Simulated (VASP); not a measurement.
Input of a VASP 6.6.1 run:

Contents of INCAR:

```
SYSTEM = K3Pt2Cl8
ALGO     = Fast           ! electronic algorithm
EDIFF    = 1E-6           ! SCF threshold, eV
ENCUT    = 520            ! plane-wave cutoff, eV
GGA      = PE             ! functional
ISIF     = 2              ! what is computed and relaxed
ISMEAR   = -1             ! smearing method
LASPH    = .True.         ! aspherical terms in the spheres
LCHARG   = .True.         ! write CHGCAR
LELF     = .True.         ! ELF
LREAL    = .False.        ! projectors in reciprocal space
LVHAR    = .True.       
LWAVE    = .False.        ! write WAVECAR
NBANDS   = 64             ! bands
NELECT   = 104.0        
NELM     = 100            ! most SCF steps
PREC     = Accurate       ! precision mode
SIGMA    = 0.05           ! smearing width, eV
```

File KPOINTS:

```
k-points
0
Gamma
  1 1 1
  0 0 0
```

POSCAR

```
K3Pt2Cl8
1.0
    7.0146350000      0.0000000000      0.0000000000
    0.0000000000      7.0146350000      0.0000000000
    0.0000000000      0.0000000000      8.2931220000
K Pt Cl
3 2 8
Direct
    0.0143699565      0.4127941083      0.3065793558
    0.4247405603     -0.0750145945      0.2585998373
    0.6133319838     -0.0530177265      0.7439417869
   -0.0033501387     -0.0688702976     -0.0111417630
    0.0452054882     -0.0508935960      0.5141971865
    0.2607833480      0.7784581806     -0.1547547474
    0.2106025474      0.1742784906      0.0499691190
    0.8320033758      0.6309237758     -0.0448926231
    0.7426901043      0.1212179964      0.0820559495
    0.2358782745      0.6583378893      0.4781914459
    0.3084551085      0.1452249476      0.5675425973
    0.7954369686      0.7875962185      0.3858016318
    0.8566233311      0.2002812691      0.5399896444
```

Potentials or basis: VASP PAW PBE potentials, release 64 (K_sv, Pt, Cl).

The run is started by

```bash
$ cat potpaw_PBE.64/K_sv/POTCAR potpaw_PBE.64/Pt/POTCAR potpaw_PBE.64/Cl/POTCAR > POTCAR
$ mpirun -np 1 vasp_gam > vasp.out
```

Problem. What does it give for the band gap on the k mesh?

Solution. 2.09 eV, direct.

Problem. Predict the largest force.

Solution. 2.001 eV/Å.

Forces on the atoms (eV/Å):
```
K   -0.174  0.076 -1.324
K    0.126 -0.115 -0.229
K    0.260 -0.130  0.118
Pt   0.896 -0.899 -0.487
Pt   1.063 -1.353 -1.022
Cl  -1.064  0.168  1.431
Cl  -0.404  0.316 -0.395
Cl   0.087  0.988  0.108
Cl   0.276 -0.407 -0.212
Cl   0.098  1.096  0.376
Cl  -0.250 -0.142  0.000
Cl   0.126 -0.162  0.691
Cl  -1.041  0.565  0.946
```

Caveat: the cell carries a net charge on a neutralising background, which shifts energy and pressure; the cell is charged against a uniform background, so pressure and absolute levels hang on convention; spin-orbit coupling is left out, which moves the levels of the heavy elements. As with any semilocal functional, this PBE gap is likely too small.

Cost: the PBE single point behind this (13 atoms in its input) took 71 s on one MPI rank of Intel Xeon Platinum 8488C (Sapphire Rapids). The host was shared with other jobs.
